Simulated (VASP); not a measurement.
# TiSb2 (I4/mcm) in VASP: a series of runs

The runs below take TiSb2 through single point, with PBEsol.

All numbers are computed with VASP 6.6.1; they aren't measurements. Logs are shortened: lines on timing, memory, paths and dates and some standing lists are left out, and cuts for length are marked.

**1. The cell of the first run**

It takes space group I4/mcm (No. 140, tetragonal). Conventional cell: a = 6.477 Å, b = 6.477 Å, c = 5.659 Å, α = 90.00°, β = 90.00°, γ = 90.00°. Within 3.7 Å of Ti (site symmetry 422) lie 2 Ti at 2.83 Å and 8 Sb at 2.84 Å. Within 3.7 Å of Sb (site symmetry m2m) lie 11 Sb at 2.78 to 3.48 Å and 4 Ti at 2.84 Å.

**2. Single point, PBEsol**

File INCAR:

```
PREC = Accurate ; ENCUT = 520
EDIFF = 1E-6 ; ISMEAR = -1
SIGMA = 0.1 ; LREAL = F
LASPH = T ; NELM = 100
ALGO = Normal ; ISIF = 2
LWAVE = F ; LCHARG = F
GGA = PS ; NBANDS = 31
```

File KPOINTS:

```
regular mesh
0
Gamma
  6 6 6
```

File POSCAR:

```
TiSb2
1.0
   -3.2387207913      3.2387207913      2.8292608955
    3.2387207913     -3.2387207913      2.8292608955
    3.2387207913      3.2387207913     -2.8292608955
Ti Sb
2 4
Direct
    0.2500000000      0.2500000000      0.0000000000
    0.7500000000      0.7500000000      0.0000000000
    0.6515600000      0.1515600000      0.8031200000
    0.1515600000      0.3484400000      0.5000000000
    0.3484400000      0.8484400000      0.1968800000
    0.8484400000      0.6515600000      0.5000000000
```

Potentials or basis: VASP PAW PBE potentials, release 64 (Ti_sv, Sb).

Run with:

```bash
$ cat potpaw_PBE.64/Ti_sv/POTCAR potpaw_PBE.64/Sb/POTCAR > POTCAR
$ mpirun -np 1 vasp_std > vasp.out
```

OUTCAR:

```text
PREC = Accurate
   ENCUT = 520
   EDIFF = 1E-6
   ISMEAR = -1
   LREAL = F
   LASPH = T
   NELM = 100
   ISIF = 2
   GGA = PS

 ion  position               nearest neighbor table
   1  0.250  0.250  0.000-   2 2.83   2 2.83   4 2.84   4 2.84   6 2.84   6 2.84   3 2.84   5 2.84
                             3 2.84   5 2.84
   2  0.750  0.750  0.000-   1 2.83   1 2.83   6 2.84   6 2.84   4 2.84   4 2.84   5 2.84   3 2.84
                             5 2.84   3 2.84
   3  0.652  0.152  0.803-   5 2.78   2 2.84   1 2.84   2 2.84   1 2.84   5 3.36   5 3.36   6 3.44
                             4 3.44   4 3.44   6 3.44   6 3.48   4 3.48   4 3.48   6 3.48
   4  0.152  0.348  0.500-   6 2.78   1 2.84   2 2.84   1 2.84   2 2.84   6 3.36   6 3.36   5 3.44
                             3 3.44   3 3.44   5 3.44   3 3.48   5 3.48   3 3.48   5 3.48
   5  0.348  0.848  0.197-   3 2.78   1 2.84   2 2.84   1 2.84   2 2.84   3 3.36   3 3.36   6 3.44
                             4 3.44   6 3.44   4 3.44   6 3.48   4 3.48   6 3.48   4 3.48
   6  0.848  0.652  0.500-   4 2.78   2 2.84   1 2.84   2 2.84   1 2.84   4 3.36   4 3.36   5 3.44
                             3 3.44   3 3.44   5 3.44   3 3.48   5 3.48   5 3.48   3 3.48

  LATTYP: Found a body centered tetragonal cell.
 ALAT       =     6.4774415826
 C/A-ratio  =     0.8735735736

  Lattice vectors:

 A1 = (  -3.2387207913,   3.2387207913,   2.8292608955)
 A2 = (   3.2387207913,  -3.2387207913,   2.8292608955)
 A3 = (   3.2387207913,   3.2387207913,  -2.8292608955)

Analysis of symmetry for initial positions (statically):
=====================================================================
 Subroutine PRICEL returns:
 Original cell was already a primitive cell.

 Routine SETGRP: Setting up the symmetry group for a
 body centered tetragonal supercell.

 Subroutine GETGRP returns: Found 16 space group operations
 (whereof  8 operations were pure point group operations)
 out of a pool of 16 trial point group operations.

The static configuration has the point symmetry C_4h.
 The point group associated with its full space group is D_4h.

Analysis of symmetry for dynamics (positions and initial velocities):
=====================================================================
 Subroutine PRICEL returns:
 Original cell was already a primitive cell.

 Routine SETGRP: Setting up the symmetry group for a
 body centered tetragonal supercell.

 Subroutine GETGRP returns: Found 16 space group operations
 (whereof  8 operations were pure point group operations)
 out of a pool of 16 trial point group operations.

The dynamic configuration has the point symmetry C_4h.
 The point group associated with its full space group is D_4h.

 Subroutine INISYM returns: Found 16 space group operations
 (whereof  8 operations are pure point group operations),
 and found     1 'primitive' translations

----------------------------------------------------------------------------------------

                                     Primitive cell

  volume of cell :     118.7080

  direct lattice vectors                    reciprocal lattice vectors
    -3.238720791  3.238720791  2.829260896     0.000000000  0.154381940  0.176724600
     3.238720791 -3.238720791  2.829260896     0.154381940  0.000000000  0.176724600
     3.238720791  3.238720791 -2.829260896     0.154381940  0.154381940  0.000000000

  length of vectors
     5.383617923  5.383617923  5.383617923     0.234660111  0.234660111  0.218329034

  position of ions in fractional coordinates (direct lattice)
     0.250000000  0.250000000  0.000000000
     0.750000000  0.750000000  0.000000000
     0.651560000  0.151560000  0.803120000
     0.151560000  0.348440000  0.500000000
     0.348440000  0.848440000  0.196880000
     0.848440000  0.651560000  0.500000000

  ion indices of the primitive-cell ions
   primitive index   ion index
                 1           1
                 2           2
                 3           3
                 4           4
                 5           5
                 6           6

----------------------------------------------------------------------------------------

 KPOINTS: regular mesh

Automatic generation of k-mesh.
 Grid dimensions read from file:
 generate k-points for:    6    6    6

 Generating k-lattice:

  Cartesian coordinates                     Fractional coordinates (reciprocal lattice)
     0.000000000  0.025730323  0.029454100     0.166666667  0.000000000 -0.000000000
     0.025730323  0.000000000  0.029454100     0.000000000  0.166666667 -0.000000000
     0.025730323  0.025730323  0.000000000     0.000000000  0.000000000  0.166666667

  Length of vectors
     0.039110019  0.039110019  0.036388172

  Shift w.r.t. Gamma in fractional coordinates (k-lattice)
     0.000000000  0.000000000  0.000000000

 Subroutine IBZKPT returns following result:
 ===========================================

 Found     30 irreducible k-points:

 Following reciprocal coordinates:
            Coordinates               Weight
  0.000000  0.000000  0.000000      1.000000
  0.166667  0.000000  0.000000      8.000000
  0.333333 -0.000000  0.000000      8.000000
  0.500000  0.000000 -0.000000      4.000000
  0.166667  0.166667  0.000000      8.000000
  0.333333  0.166667  0.000000     16.000000
[... 16 lines left out ...]
 -0.333333 -0.333333  0.166667      8.000000
 -0.166667 -0.333333  0.166667      8.000000
 [... further k-points ...]
   k-points           NKPTS =     30   k-points in BZ     NKDIM =     30   number of bands    NBANDS=     31
   number of dos      NEDOS =    301   number of ions     NIONS =      6
   total plane-waves  NPLWV =  64000
   dimension x,y,z NGX =    40 NGY =   40 NGZ =   40
   dimension x,y,z NGXF=    80 NGYF=   80 NGZF=   80
   ions per type =               2   4
   NGX,Y,Z   is equivalent  to a cutoff of  12.35, 12.35, 12.35 a.u.
   NGXF,Y,Z  is equivalent  to a cutoff of  24.70, 24.70, 24.70 a.u.
 SYSTEM =  unknown system
   PREC   = accura    normal or accurate (medium, high low for compatibility)
   ISTART =      0    job   : 0-new  1-cont  2-samecut
   ICHARG =      2    charge: 1-file 2-atom 10-const
   ISPIN  =      1    spin polarized calculation?
   LNONCOLLINEAR =      F non collinear calculations
   LSORBIT =      F    spin-orbit coupling
   LASPH  =      T    aspherical Exc in radial PAW
   ENCUT  =  520.0 eV  38.22 Ry    6.18 a.u.  10.01 10.01 10.01*2*pi/ulx,y,z
   NELM   =    100;   NELMIN=  2; NELMDL= -5     # of ELM steps
   EDIFF  = 0.1E-05   stopping-criterion for ELM
   LREAL  =      F    real-space projection
   EDIFFG = 0.1E-04   stopping-criterion for IOM
   NSW    =      0    number of steps for IOM
   IBRION =     -1    ionic relax: 0-MD 1-quasi-New 2-CG
   NFREE  =      0    steps in history (QN), initial steepest desc. (CG)
   ISIF   =      2    stress and relaxation
   ISYM   =      2    0-nonsym 1-usesym 2-fastsym
   POTIM  = 0.5000    time-step for ionic-motion
   TEBEG  =    0.0;   TEEND  =   0.0 temperature during run
   PSTRESS=    0.0 pullay stress
   NELECT =      44.0000    total number of electrons
   NUPDOWN=      -1.0000    fix difference up-down
   EMIN   =  10.00;   EMAX   =-10.00  energy-range for DOS
   EFERMI =   0.00;   METHOD = LEGACY
   ISMEAR =    -1;   SIGMA  =   0.10  broadening in eV -4-tet -1-fermi 0-gaus
   EFERMI_NEDOS =   21; number of points for ismear=-14 and -15
   IALGO  =     38    algorithm
   IMIX   =      4    mixing-type and parameters
     AMIX     =   0.40;   BMIX     =  1.00
     AMIX_MAG =   1.60;   BMIX_MAG =  1.00
  volume/ion in A,a.u.               =      19.78       133.51
  Fermi-wavevector in a.u.,A,eV,Ry     =   1.175978  2.222275 18.815814  1.382923
  Thomas-Fermi vector in A             =   2.312349
   LORBIT       =      0    0 simple, 1 ext, 2 COOP (PROOUT), +10 PAW based schemes
   GGA     = PS    functional components
   LHFCALC =     F    Hartree Fock is set to
   AEXX    =    0.0000 exact exchange contribution
   IVDW    =     0    specifies the selected vdW correction
   LEPSILON=     F    determine dielectric tensor
   LRPA    =     F    only Hartree local field effects (RPA)
 non-spin polarized calculation
  energy-cutoff  :      520.00
  volume of cell :      118.71
 maximum number of plane-waves:      3220
   NGX = 19   NGY = 19   NGZ = 19

 number of electron      44.0000005 magnetization

 Free energy of the ion-electron system (eV)
  ---------------------------------------------------
  ext. energy  EPLUGINS =         0.00000000
  ---------------------------------------------------
  free energy    TOTEN  =       -37.58215061 eV

  energy without entropy =      -37.51520465  energy(sigma->0) =      -37.54867763

 E-fermi :  10.6826     XC(G=0): -11.4599

 val. band max:       10.6708027798   @ k =  -0.3333  -0.3333   0.3333
 cond. band min:      10.7039990335   @ k =  -0.3333  -0.3333   0.3333
 fundamental gap:      0.0331962537
 Fermi energy:        10.6825814880

 k-point     1 :       0.0000    0.0000    0.0000
  band No.  band energies     occupation
      1     -45.8694      2.00000
      2     -45.8101      2.00000
      3     -22.4467      2.00000
      4     -22.3192      2.00000
      5     -22.3192      2.00000
      6     -22.2614      2.00000
[... 23 lines left out ...]
     30      13.5037      0.00000
     31      14.6991      0.00000

 k-point     2 :       0.1667    0.0000    0.0000
  band No.  band energies     occupation
      1     -45.8654      2.00000
      2     -45.8141      2.00000
      3     -22.4156      2.00000
      4     -22.3155      2.00000
      5     -22.3155      2.00000
      6     -22.2655      2.00000
[... 23 lines left out ...]
     30      13.4428      0.00000
     31      13.9669      0.00000

 k-point     3 :       0.3333   -0.0000    0.0000
  band No.  band energies     occupation
      1     -45.8547      2.00000
      2     -45.8250      2.00000
      3     -22.3298      2.00000
      4     -22.3053      2.00000
      5     -22.3052      2.00000
      6     -22.2764      2.00000
[... 703 lines left out ...]
     30      13.8889      0.00000
     31      14.4167      0.00000

 k-point    24 :      -0.1667   -0.3333    0.1667
  band No.  band energies     occupation
      1     -45.8400      2.00000
      2     -45.8397      2.00000
      3     -22.2936      2.00000
      4     -22.2936      2.00000
      5     -22.2884      2.00000
      6     -22.2884      2.00000
[... 23 lines left out ...]
     30      14.2518      0.00000
     31      14.4921      0.00000

 [... further k-points ...]

------------------------ aborting loop because EDIFF is reached ----------------------------------------

  FORCE on cell =-STRESS in cart. coord.  units (eV):
  Direction    XX          YY          ZZ          XY          YZ          ZX
  --------------------------------------------------------------------------------------
  -------------------------------------------------------------------------------------
  Total        6.1182693      6.1182693      3.5896898      0.0000000      0.0000000      0.0000000
  in kB       82.5770127     82.5770127     48.4492992      0.0000000      0.0000000      0.0000000
  external PRESSURE =      71.2011082 kB  Pullay stress =       0.0000000 kB

 VOLUME and BASIS-vectors are now :
 -----------------------------------------------------------------------------
  energy-cutoff  :      520.00
  volume of cell :      118.71
      direct lattice vectors                 reciprocal lattice vectors
    -3.238720791  3.238720791  2.829260896     0.000000000  0.154381940  0.176724600
     3.238720791 -3.238720791  2.829260896     0.154381940  0.000000000  0.176724600
     3.238720791  3.238720791 -2.829260896     0.154381940  0.154381940  0.000000000

 POSITION                                       TOTAL-FORCE (eV/Angst)
 -----------------------------------------------------------------------------------
      0.00000      0.00000      1.41463         0.000000      0.000000     -0.000000
      0.00000      0.00000      4.24389         0.000000     -0.000000     -0.000000
      0.98172      4.22044      0.00000         0.243547      0.243547      0.000000
      2.25700      0.98172      0.00000        -0.243547      0.243547     -0.000000
      2.25700     -0.98172      2.82926        -0.243547     -0.243547     -0.000000
      0.98172      2.25700      2.82926         0.243547     -0.243547     -0.000000
 -----------------------------------------------------------------------------------
    total drift:                               -0.000000     -0.000000      0.000000

  FREE ENERGIE OF THE ION-ELECTRON SYSTEM (eV)
  ---------------------------------------------------
  free  energy   TOTEN  =       -37.5821506075 eV

  energy  without entropy=      -37.5152046539  energy(sigma->0) =      -37.54867763
```

Wall time 68 s (1 thread of Oxide Virtual Turin-like, shared host); peak memory 0.25 GiB.

What came out:

```yaml
Free_energy: -37.5822 eV
Pressure: 7.1 GPa
Largest_force: 0.344 eV/Å
Band_gap_on_the_k_mesh: zero (band 22 reaches 11.32 eV, above the bottom of band 23 at 10.66 eV)
```

Forces in eV/Å, atoms in the order of the input:
```
Ti   0.000  0.000  0.000
Ti   0.000  0.000  0.000
Sb   0.244  0.244  0.000
Sb  -0.244  0.244  0.000
Sb  -0.244 -0.244  0.000
Sb   0.244 -0.244  0.000
```

Levels at points of the mesh, in eV from the Fermi level:
```
           k point  band 19  band 20  band 21  band 22  band 23  band 24  band 25  band 26
(0.00, 0.00, 0.00)    -3.18    -2.50    -1.73    -0.91     0.48     0.91     1.78     1.78
(0.50, 0.00, 0.00)    -1.32    -1.32    -0.60    -0.60     0.61     0.61     1.07     1.07
(0.50, 0.50, 0.00)    -2.43    -2.06    -0.73    -0.72     0.48     0.79     1.15     2.00
(0.50, 0.50, 0.50)    -0.72    -0.53    -0.41     0.64     0.64     0.73     0.89     2.11
```

Caveat: the PAW data sets were made with another functional, which shifts forces and pressure a little; spin-orbit coupling is left out, which moves the levels of the heavy elements.

[end of part 1 of 2]
